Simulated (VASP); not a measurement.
# CeZn2Ni (P4/mmm) in VASP: notebook, part 2 of 2

VASP 6.6.1.

## (4) Band structure, SCAN, collinear spin, ferromagnetic start

INCAR reads:

```
  PREC = Accurate
  ENCUT = 520
  EDIFF = 1E-6
  ISMEAR = -1
  SIGMA = 0.05
  LREAL = F
  LASPH = T
  NELM = 100
  ALGO = Normal
  ISIF = 2
  LWAVE = F
  LCHARG = F
  ISPIN = 2
  MAGMOM = 1 0 0 1
  LORBIT = 11
  LMAXMIX = 6
  METAGGA = SCAN
  LMIXTAU = T
```

KPOINTS reads:

```
Automatic mesh
0
Gamma
  5 5 5
```

POSCAR reads:

```
CeZn2Ni
1.0
    3.8643900000      0.0000000000      0.0000000000
    0.0000000000      3.8643900000      0.0000000000
    0.0000000000      0.0000000000      4.9192680000
Ce Zn Ni
1 2 1
Direct
    0.0000000000      0.0000000000      0.0000000000
    0.0000000000      0.5000000000      0.5000000000
    0.5000000000      0.0000000000      0.5000000000
    0.5000000000      0.5000000000      0.0000000000
```

KPOINTS_OPT reads:

```
path GXMGZRAZ,XR,MA
15
line-mode
reciprocal
 0.0000000000  0.0000000000  0.0000000000  G
 0.0000000000  0.5000000000  0.0000000000  X

 0.0000000000  0.5000000000  0.0000000000  X
 0.5000000000  0.5000000000  0.0000000000  M

 0.5000000000  0.5000000000  0.0000000000  M
 0.0000000000  0.0000000000  0.0000000000  G

 0.0000000000  0.0000000000  0.0000000000  G
 0.0000000000  0.0000000000  0.5000000000  Z

 0.0000000000  0.0000000000  0.5000000000  Z
 0.0000000000  0.5000000000  0.5000000000  R

 0.0000000000  0.5000000000  0.5000000000  R
 0.5000000000  0.5000000000  0.5000000000  A

 0.5000000000  0.5000000000  0.5000000000  A
 0.0000000000  0.0000000000  0.5000000000  Z

 0.0000000000  0.5000000000  0.0000000000  X
 0.0000000000  0.5000000000  0.5000000000  R

 0.5000000000  0.5000000000  0.0000000000  M
 0.5000000000  0.5000000000  0.5000000000  A
```

Started as:

```console
> cat potpaw_PBE.64/Ce/POTCAR potpaw_PBE.64/Zn/POTCAR potpaw_PBE.64/Ni/POTCAR > POTCAR
> mpirun -np 1 vasp_std > vasp.out
```

It took 24 min on 1 thread of Intel Xeon Platinum 8488C (Sapphire Rapids), shared host; peak memory 0.32 GiB.

The run converged. Its results:

| Property | Result |
| --- | --- |
| Free energy | -87.8391 eV |
| Pressure | -4.0 GPa |
| Band gap along the path | none (metal or under the smearing width) |
| Net moment | 0.00 μB per cell |
| Valence electrons inside the program's atomic spheres | Ce 9.73; Zn 10.76; Ni 9.24 |

Stress tensor (GPa, compression positive):
```
-4.17  0.00  0.00
 0.00 -4.17  0.00
 0.00  0.00 -3.68
```

Levels at the corners of the path, in eV from the Fermi level:
Spin up:
```
point  band 21  band 22  band 23  band 24  band 25  band 26
    Γ    -0.69    -0.68     0.21     0.24     0.24     0.32
    X    -1.59    -1.42    -0.66     0.17     0.41     0.44
    X    -1.59    -1.42    -0.66     0.17     0.41     0.43
    M    -1.94    -1.94    -1.84     0.19     0.32     0.32
    M    -1.94    -1.94    -1.84     0.19     0.32     0.32
    Γ    -0.69    -0.68     0.21     0.24     0.24     0.32
    Γ    -0.69    -0.68     0.21     0.24     0.24     0.32
    Z    -2.04     0.12     0.21     0.33     0.33     0.44
    Z    -2.04     0.12     0.21     0.33     0.33     0.44
    R    -1.75    -1.44    -1.06     0.40     0.44     0.53
    R    -1.75    -1.44    -1.06     0.40     0.44     0.53
    A    -1.42    -1.02    -0.65    -0.65     0.31     0.31
    A    -1.42    -1.02    -0.65    -0.65     0.31     0.31
    Z    -2.04     0.12     0.21     0.33     0.33     0.44
    X    -1.59    -1.42    -0.66     0.17     0.41     0.43
    R    -1.75    -1.44    -1.06     0.40     0.44     0.53
    M    -1.94    -1.94    -1.84     0.19     0.32     0.32
    A    -1.42    -1.02    -0.65    -0.65     0.31     0.31
```
Spin down:
```
point  band 19  band 20  band 21  band 22  band 23  band 24  band 25  band 26  band 27  band 28
    Γ    -1.84    -1.84    -0.69    -0.68     0.21     0.24     0.24     0.33     0.33     0.44
    X    -2.05    -1.83    -1.59    -1.42    -0.66     0.17     0.42     0.44     0.50     0.55
    X    -2.05    -1.83    -1.59    -1.42    -0.66     0.17     0.42     0.44     0.51     0.55
    M    -2.40    -2.20    -1.94    -1.94    -1.84     0.19     0.32     0.32     0.46     0.59
    M    -2.40    -2.20    -1.94    -1.94    -1.84     0.19     0.32     0.32     0.46     0.58
    Γ    -1.84    -1.84    -0.69    -0.68     0.21     0.24     0.24     0.33     0.33     0.44
    Γ    -1.84    -1.84    -0.69    -0.68     0.21     0.24     0.24     0.33     0.33     0.44
    Z    -2.17    -2.17    -2.04     0.12     0.21     0.33     0.33     0.44     0.52     0.52
    Z    -2.17    -2.17    -2.04     0.12     0.21     0.33     0.33     0.44     0.52     0.52
    R    -2.00    -1.94    -1.75    -1.44    -1.06     0.41     0.44     0.54     0.54     0.58
    R    -2.00    -1.94    -1.75    -1.44    -1.06     0.41     0.44     0.54     0.54     0.58
    A    -1.97    -1.83    -1.42    -1.02    -0.65    -0.65     0.31     0.31     0.42     0.42
    A    -1.97    -1.83    -1.42    -1.02    -0.65    -0.65     0.31     0.31     0.42     0.42
    Z    -2.17    -2.17    -2.04     0.12     0.21     0.33     0.33     0.44     0.52     0.52
    X    -2.05    -1.83    -1.59    -1.42    -0.66     0.17     0.42     0.44     0.50     0.55
    R    -2.00    -1.94    -1.75    -1.44    -1.06     0.41     0.44     0.54     0.54     0.58
    M    -2.40    -2.20    -1.94    -1.94    -1.84     0.19     0.32     0.32     0.46     0.58
    A    -1.97    -1.83    -1.42    -1.02    -0.65    -0.65     0.31     0.31     0.42     0.42
```

Caveat: the magnetic or orbital state may not be the lowest; the PAW data sets were made with another functional, which shifts forces and pressure a little; spin-orbit coupling is left out, which moves the levels of the heavy elements; without U or exact exchange the f levels are misplaced, which can close gaps and shift moments and volumes.

## (5) The reference run

An earlier run on the cell as given: functional PBE; potentials or basis VASP PAW PBE potentials, release 64 (Ce, Zn, Ni); cutoff 520 eV; k mesh 7 × 7 × 6; occupations fermi-dirac, width 0.05 eV; collinear spin, ferromagnetic start; starting moments [1.0, 0.0, 0.0, 1.0] μB.

* Pressure: 0.6 GPa
* Band gap on the k mesh: none (metal or under the smearing width)
* Net moment: 0.00 μB per cell
* Valence electrons inside the program's atomic spheres: Ce 9.77; Zn 10.74; Ni 9.19

## (6) Overview

| task | level | k mesh | pressure (GPa) | moment (μB) |
| --- | --- | --- | --- | --- |
| band structure | PW91 | 5 × 5 × 5 | - | 0.28 |
| band structure | r2SCAN | 5 × 5 × 5 | -2.0 | 0.00 |
| band structure | SCAN | 5 × 5 × 5 | -4.0 | 0.00 |
| single point | PBE | 7 × 7 × 6 | 0.6 | 0.00 |

Alike in all rows: potentials or basis VASP PAW PBE potentials, release 64 (Ce, Zn, Ni); spin collinear, ferromagnetic start; cell as given; cutoff (eV) 520; smearing fermi-dirac 0.05 eV.

The pressure there spans -4.0 GPa (SCAN) to 0.6 GPa (PBE); a positive pressure means that this level wants a larger cell, a negative one a smaller.

Caveats: the magnetic or orbital state may not be the lowest; spin-orbit coupling is left out, which moves the levels of the heavy elements; without U or exact exchange the f levels are misplaced, which can close gaps and shift moments and volumes; the PAW data sets were made with another functional, which shifts forces and pressure a little (some runs).

Total energies depend on the potentials used, so only differences within one code and one set of settings carry meaning.
